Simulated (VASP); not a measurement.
# KCaF3 (Pm-3m) in VASP: a series of runs

Runs on KCaF3. Level: r2SCAN. Tasks: single point.

Program: VASP 6.6.1. These are calculated values, not measurements. Logs are shortened: lines on timing, memory, paths and dates and some standing lists are left out, and cuts for length are marked.

## 1. The structure

Symmetry: Pm-3m, No. 221, cubic system. The conventional cell has a = 4.482 Å, b = 4.482 Å, c = 4.482 Å, α = 90.00°, β = 90.00°, γ = 90.00°. K (site symmetry m-3m) is surrounded by 12 F at 3.17 Å. Around Ca (site symmetry m-3m) lie 6 F at 2.24 Å. F (site symmetry 4/mmm) has 2 Ca at 2.24 Å as nearest neighbours.

The cell comes from a database or a generator and needn't be the stable form of this composition.

## 2. Single point, r2SCAN

File POSCAR:

```
KCaF3
1.0
    4.4817260000      0.0000000000      0.0000000000
    0.0000000000      4.4817260000      0.0000000000
    0.0000000000      0.0000000000      4.4817260000
K Ca F
1 1 3
Direct
    0.5000000000      0.5000000000      0.5000000000
    0.0000000000      0.0000000000      0.0000000000
    0.0000000000      0.5000000000      0.0000000000
    0.0000000000      0.0000000000      0.5000000000
    0.5000000000      0.0000000000      0.0000000000
```

File INCAR.step1:

```
PREC = Accurate ; ENCUT = 520
ISMEAR = 0 ; SIGMA = 0.01
LREAL = False ; LASPH = True
NELM = 100 ; NBANDS = 28
GGA = PE ; ALGO = Normal
EDIFF = 1E-4 ; LWAVE = True
LCHARG = False
```

File INCAR.step2:

```
PREC = Accurate ; ENCUT = 520
EDIFF = 1E-6 ; ISMEAR = 0
SIGMA = 0.01 ; LREAL = False
LASPH = True ; NELM = 100
ALGO = Normal ; ISIF = 2
LWAVE = False ; LCHARG = False
METAGGA = R2SCAN ; LMIXTAU = True
NBANDS = 28 ; ISTART = 1
```

File KPOINTS:

```
regular mesh
0
Gamma
  4 4 4
```

Potentials or basis: VASP PAW PBE potentials, release 64 (K_sv, Ca_sv, F).

Started as:

```bash
$ cat potpaw_PBE.64/K_sv/POTCAR potpaw_PBE.64/Ca_sv/POTCAR potpaw_PBE.64/F/POTCAR > POTCAR
$ cp INCAR.step1 INCAR
$ mpirun -np 1 vasp_std > vasp.out
$ cp INCAR.step2 INCAR
$ mpirun -np 1 vasp_std > vasp.out
```

OUTCAR:

```text
PREC = Accurate
   ENCUT = 520
   EDIFF = 1E-6
   ISMEAR = 0
   LREAL = False
   LASPH = True
   NELM = 100
   ISIF = 2
   METAGGA = R2SCAN
   ISTART = 1

 ion  position               nearest neighbor table
   1  0.500  0.500  0.500-
   2  0.000  0.000  0.000-   3 2.24   4 2.24   5 2.24   4 2.24   3 2.24   5 2.24
   3  0.000  0.500  0.000-   2 2.24   2 2.24
   4  0.000  0.000  0.500-   2 2.24   2 2.24
   5  0.500  0.000  0.000-   2 2.24   2 2.24

  LATTYP: Found a simple cubic cell.
 ALAT       =     4.4817260000

  Lattice vectors:

 A1 = (   4.4817260000,   0.0000000000,   0.0000000000)
 A2 = (   0.0000000000,   4.4817260000,   0.0000000000)
 A3 = (   0.0000000000,   0.0000000000,   4.4817260000)

Analysis of symmetry for initial positions (statically):
=====================================================================
 Subroutine PRICEL returns:
 Original cell was already a primitive cell.

 Routine SETGRP: Setting up the symmetry group for a
 simple cubic supercell.

 Subroutine GETGRP returns: Found 48 space group operations
 (whereof 48 operations were pure point group operations)
 out of a pool of 48 trial point group operations.

The static configuration has the point symmetry O_h .

Analysis of symmetry for dynamics (positions and initial velocities):
=====================================================================
 Subroutine PRICEL returns:
 Original cell was already a primitive cell.

 Routine SETGRP: Setting up the symmetry group for a
 simple cubic supercell.

 Subroutine GETGRP returns: Found 48 space group operations
 (whereof 48 operations were pure point group operations)
 out of a pool of 48 trial point group operations.

The dynamic configuration has the point symmetry O_h .

 Subroutine INISYM returns: Found 48 space group operations
 (whereof 48 operations are pure point group operations),
 and found     1 'primitive' translations

----------------------------------------------------------------------------------------

                                     Primitive cell

  volume of cell :      90.0194
[... 75 lines left out ...]
   LNONCOLLINEAR =      F non collinear calculations
   LSORBIT =      F    spin-orbit coupling
   LASPH  =      T    aspherical Exc in radial PAW
   ENCUT  =  520.0 eV  38.22 Ry    6.18 a.u.   8.33  8.33  8.33*2*pi/ulx,y,z
   NELM   =    100;   NELMIN=  2; NELMDL=  0     # of ELM steps
   EDIFF  = 0.1E-05   stopping-criterion for ELM
   LREAL  =      F    real-space projection
   EDIFFG = 0.1E-04   stopping-criterion for IOM
   NSW    =      0    number of steps for IOM
   IBRION =     -1    ionic relax: 0-MD 1-quasi-New 2-CG
   NFREE  =      0    steps in history (QN), initial steepest desc. (CG)
   ISIF   =      2    stress and relaxation
   ISYM   =      2    0-nonsym 1-usesym 2-fastsym
   POTIM  = 0.5000    time-step for ionic-motion
   TEBEG  =    0.0;   TEEND  =   0.0 temperature during run
   PSTRESS=    0.0 pullay stress
   NELECT =      40.0000    total number of electrons
   NUPDOWN=      -1.0000    fix difference up-down
   EMIN   =  10.00;   EMAX   =-10.00  energy-range for DOS
   EFERMI =   0.00;   METHOD = LEGACY
   ISMEAR =     0;   SIGMA  =   0.01  broadening in eV -4-tet -1-fermi 0-gaus
   EFERMI_NEDOS =   21; number of points for ismear=-14 and -15
   IALGO  =     38    algorithm
   IMIX   =      4    mixing-type and parameters
     AMIX     =   0.40;   BMIX     =  1.00
     AMIX_MAG =   1.60;   BMIX_MAG =  1.00
  volume/ion in A,a.u.               =      18.00       121.50
  Fermi-wavevector in a.u.,A,eV,Ry     =   1.249250  2.360741 21.233616  1.560627
  Thomas-Fermi vector in A             =   2.383300
   LORBIT       =      0    0 simple, 1 ext, 2 COOP (PROOUT), +10 PAW based schemes
   METAGGA = R2SCAN    functional components
   LHFCALC =     F    Hartree Fock is set to
   AEXX    =    0.0000 exact exchange contribution
   IVDW    =     0    specifies the selected vdW correction
   LEPSILON=     F    determine dielectric tensor
   LRPA    =     F    only Hartree local field effects (RPA)
 non-spin polarized calculation
 Gauss-broadening in eV      SIGMA  =   0.01
  energy-cutoff  :      520.00
  volume of cell :       90.02
 maximum number of plane-waves:      2469
 NGX is ok and might be reduce to    36
   NGX = 17   NGY = 17   NGZ = 17

 number of electron      40.0000007 magnetization

 Free energy of the ion-electron system (eV)
  ---------------------------------------------------
  ext. energy  EPLUGINS =         0.00000000
  ---------------------------------------------------
  free energy    TOTEN  =       -40.72892159 eV

  energy without entropy =      -40.72892159  energy(sigma->0) =      -40.72892159

 E-fermi :  -3.0732     XC(G=0):  -8.8890

 val. band max:       -3.1559520374   @ k =   0.5000   0.5000   0.5000
 cond. band min:       3.7640216945   @ k =   0.0000   0.0000   0.0000
 fundamental gap:      6.9199737319
 Fermi energy:        -3.0731953972

 k-point     1 :       0.0000    0.0000    0.0000
  band No.  band energies     occupation
      1     -39.8598      2.00000
      2     -30.8501      2.00000
      3     -23.4804      2.00000
      4     -23.3787      2.00000
      5     -23.3787      2.00000
      6     -20.1272      2.00000
[... 299 lines left out ...]
     27       8.9137      0.00000
     28      10.0881      0.00000

------------------------ aborting loop because EDIFF is reached ----------------------------------------

  FORCE on cell =-STRESS in cart. coord.  units (eV):
  Direction    XX          YY          ZZ          XY          YZ          ZX
  --------------------------------------------------------------------------------------
  -------------------------------------------------------------------------------------
  Total       -1.0629815     -1.0629815     -1.0629815     -0.0000000     -0.0000000      0.0000000
  in kB      -18.9190966    -18.9190966    -18.9190966     -0.0000000     -0.0000000      0.0000000
  external PRESSURE =     -18.9190966 kB  Pullay stress =       0.0000000 kB

 VOLUME and BASIS-vectors are now :
 -----------------------------------------------------------------------------
  energy-cutoff  :      520.00
  volume of cell :       90.02
      direct lattice vectors                 reciprocal lattice vectors
     4.481726000  0.000000000  0.000000000     0.223128322  0.000000000  0.000000000
     0.000000000  4.481726000  0.000000000     0.000000000  0.223128322  0.000000000
     0.000000000  0.000000000  4.481726000     0.000000000  0.000000000  0.223128322

 POSITION                                       TOTAL-FORCE (eV/Angst)
 -----------------------------------------------------------------------------------
      2.24086      2.24086      2.24086         0.000000      0.000000      0.000000
      0.00000      0.00000      0.00000         0.000000      0.000000      0.000000
      0.00000      2.24086      0.00000         0.000000      0.000000      0.000000
      0.00000      0.00000      2.24086         0.000000      0.000000      0.000000
      2.24086      0.00000      0.00000         0.000000      0.000000      0.000000
 -----------------------------------------------------------------------------------
    total drift:                                0.000000      0.000000     -0.000000

  FREE ENERGIE OF THE ION-ELECTRON SYSTEM (eV)
  ---------------------------------------------------
  free  energy   TOTEN  =       -40.7289215874 eV

  energy  without entropy=      -40.7289215874  energy(sigma->0) =      -40.72892159
```

OSZICAR.step1:

```text
N       E                     dE             d eps       ncg     rms          rms(c)
DAV:   1     0.374116031994E+03    0.37412E+03   -0.21198E+04   560   0.139E+03
DAV:   2    -0.309099037550E+01   -0.37721E+03   -0.37034E+03   692   0.391E+02
DAV:   3    -0.266251986924E+02   -0.23534E+02   -0.23452E+02   680   0.100E+02
DAV:   4    -0.284748546085E+02   -0.18497E+01   -0.18471E+01  1040   0.161E+01
DAV:   5    -0.284836984646E+02   -0.88439E-02   -0.88437E-02   700   0.142E+00    0.101E+01
DAV:   6    -0.257694591501E+02    0.27142E+01   -0.11273E+01   632   0.185E+01    0.394E+00
DAV:   7    -0.256738453839E+02    0.95614E-01   -0.50580E-01   880   0.464E+00    0.231E+00
DAV:   8    -0.256015899112E+02    0.72255E-01   -0.19261E-01   724   0.374E+00    0.469E-01
DAV:   9    -0.256004798312E+02    0.11101E-02   -0.45200E-02   848   0.133E+00    0.247E-01
DAV:  10    -0.256006027914E+02   -0.12296E-03   -0.52424E-03   756   0.450E-01    0.906E-02
DAV:  11    -0.256006114366E+02   -0.86452E-05   -0.22986E-04   640   0.115E-01
   1 F= -.25600611E+02 E0= -.25600611E+02  d E =-.681949E-96
```

Run time: 77 s. Hardware: 1 thread of Intel Xeon Platinum 8375C at 2.90GHz (Ice Lake), shared host; peak memory 0.22 GiB.

Results:

| Quantity | Value |
| --- | --- |
| Free energy | -40.7289 eV |
| Pressure | -1.9 GPa |
| Band gap on the k mesh | 6.92 eV, indirect (least direct gap 7.08 eV) |

Caveat: the PAW data sets were made with another functional, which shifts forces and pressure a little.

## 3. Single point, r2SCAN

Edit POSCAR of step 2 so:

```diff
@@ -11,3 +11,3 @@
     0.0000000000      0.5000000000      0.0000000000
-    0.0000000000      0.0000000000      0.5000000000
+    0.0000000000      0.0000000000      0.5022312832
     0.5000000000      0.0000000000      0.0000000000
```

File INCAR.step1:

```
PREC     = Accurate       # precision mode
ENCUT    = 520            # plane-wave cutoff, eV
ISMEAR   = 0              # smearing method
SIGMA    = 0.01           # smearing width, eV
LREAL    = F              # projectors in reciprocal space
LASPH    = T              # aspherical terms in the spheres
NELM     = 80             # most SCF steps
NBANDS   = 28             # bands
GGA      = PE             # functional
ALGO     = Normal         # electronic algorithm
EDIFF    = 1E-4           # SCF threshold, eV
LWAVE    = T              # write WAVECAR
LCHARG   = F              # write CHGCAR
```

File INCAR.step2:

```
PREC     = Accurate       # precision mode
ENCUT    = 520            # plane-wave cutoff, eV
EDIFF    = 1E-7           # SCF threshold, eV
ISMEAR   = 0              # smearing method
SIGMA    = 0.01           # smearing width, eV
LREAL    = F              # projectors in reciprocal space
LASPH    = T              # aspherical terms in the spheres
NELM     = 80             # most SCF steps
ALGO     = Normal         # electronic algorithm
ISIF     = 2              # what is computed and relaxed
LWAVE    = F              # write WAVECAR
LCHARG   = F              # write CHGCAR
METAGGA  = R2SCAN         # meta-GGA
LMIXTAU  = T            
NBANDS   = 28             # bands
ISTART   = 1
```

KPOINTS is that of step 2.

Potentials or basis: VASP PAW PBE potentials, release 64 (K_sv, Ca_sv, F).

Started as:

```bash
$ cat potpaw_PBE.64/K_sv/POTCAR potpaw_PBE.64/Ca_sv/POTCAR potpaw_PBE.64/F/POTCAR > POTCAR
$ cp INCAR.step1 INCAR
$ mpirun -np 1 vasp_std > vasp.out
$ cp INCAR.step2 INCAR
$ mpirun -np 1 vasp_std > vasp.out
```

OUTCAR:

```text
PREC = Accurate
   ENCUT = 520
   EDIFF = 1E-7
   ISMEAR = 0
   LREAL = F
   LASPH = T
   NELM = 80
   ISIF = 2
   METAGGA = R2SCAN
   ISTART = 1

 ion  position               nearest neighbor table
   1  0.500  0.500  0.500-
   2  0.000  0.000  0.000-   4 2.23   3 2.24   5 2.24   3 2.24   5 2.24   4 2.25
   3  0.000  0.500  0.000-   2 2.24   2 2.24
   4  0.000  0.000  0.502-   2 2.23   2 2.25
   5  0.500  0.000  0.000-   2 2.24   2 2.24

  LATTYP: Found a simple cubic cell.
 ALAT       =     4.4817260000

  Lattice vectors:

 A1 = (   4.4817260000,   0.0000000000,   0.0000000000)
 A2 = (   0.0000000000,   4.4817260000,   0.0000000000)
 A3 = (   0.0000000000,   0.0000000000,   4.4817260000)

Analysis of symmetry for initial positions (statically):
=====================================================================
 Subroutine PRICEL returns:
 Original cell was already a primitive cell.

 Routine SETGRP: Setting up the symmetry group for a
 simple cubic supercell.

[... 165 lines left out ...]
  energy without entropy =      -40.72847823  energy(sigma->0) =      -40.72847823

 E-fermi :  -3.0731     XC(G=0):  -8.8890

 val. band max:       -3.1559249187   @ k =   0.5000   0.5000   0.5000
 cond. band min:       3.7639749458   @ k =   0.0000   0.0000   0.0000
 fundamental gap:      6.9198998645
 Fermi energy:        -3.0731455508

 k-point     1 :       0.0000    0.0000    0.0000
  band No.  band energies     occupation
      1     -39.8595      2.00000
      2     -30.8502      2.00000
      3     -23.4806      2.00000
      4     -23.3791      2.00000
      5     -23.3786      2.00000
      6     -20.1268      2.00000
[... 547 lines left out ...]
     27       8.9137      0.00000
     28      10.0880      0.00000

------------------------ aborting loop because EDIFF is reached ----------------------------------------

  FORCE on cell =-STRESS in cart. coord.  units (eV):
  Direction    XX          YY          ZZ          XY          YZ          ZX
  --------------------------------------------------------------------------------------
  -------------------------------------------------------------------------------------
  Total       -1.0629204     -1.0629204     -1.0592150      0.0000000      0.0000000      0.0000000
  in kB      -18.9180086    -18.9180086    -18.8520591      0.0000000      0.0000000      0.0000000
  external PRESSURE =     -18.8960254 kB  Pullay stress =       0.0000000 kB

 VOLUME and BASIS-vectors are now :
 -----------------------------------------------------------------------------
  energy-cutoff  :      520.00
  volume of cell :       90.02
      direct lattice vectors                 reciprocal lattice vectors
     4.481726000  0.000000000  0.000000000     0.223128322  0.000000000  0.000000000
     0.000000000  4.481726000  0.000000000     0.000000000  0.223128322  0.000000000
     0.000000000  0.000000000  4.481726000     0.000000000  0.000000000  0.223128322

 POSITION                                       TOTAL-FORCE (eV/Angst)
 -----------------------------------------------------------------------------------
      2.24086      2.24086      2.24086         0.000000      0.000000      0.002625
      0.00000      0.00000      0.00000        -0.000000     -0.000000      0.072033
      0.00000      2.24086      0.00000         0.000000     -0.000000      0.007606
      0.00000      0.00000      2.25086        -0.000000     -0.000000     -0.089870
      2.24086      0.00000      0.00000         0.000000     -0.000000      0.007606
 -----------------------------------------------------------------------------------
    total drift:                                0.000000      0.000000      0.005508

  FREE ENERGIE OF THE ION-ELECTRON SYSTEM (eV)
  ---------------------------------------------------
  free  energy   TOTEN  =       -40.7284782301 eV

  energy  without entropy=      -40.7284782301  energy(sigma->0) =      -40.72847823
```

It took 1.9 min on 1 thread of Intel Xeon Platinum 8375C at 2.90GHz (Ice Lake), shared host; peak memory 0.24 GiB.

Results:

```yaml
Free_energy: -40.7285 eV
Pressure: -1.9 GPa
Largest_force: 0.090 eV/Å
Band_gap_on_the_k_mesh: 6.92 eV, indirect (least direct gap 7.08 eV)
```

Forces on the atoms (eV/Å):
```
K    0.000  0.000  0.003
Ca   0.000  0.000  0.072
F    0.000  0.000  0.008
F    0.000  0.000 -0.090
F    0.000  0.000  0.008
```

Caveat: the PAW data sets were made with another functional, which shifts forces and pressure a little.
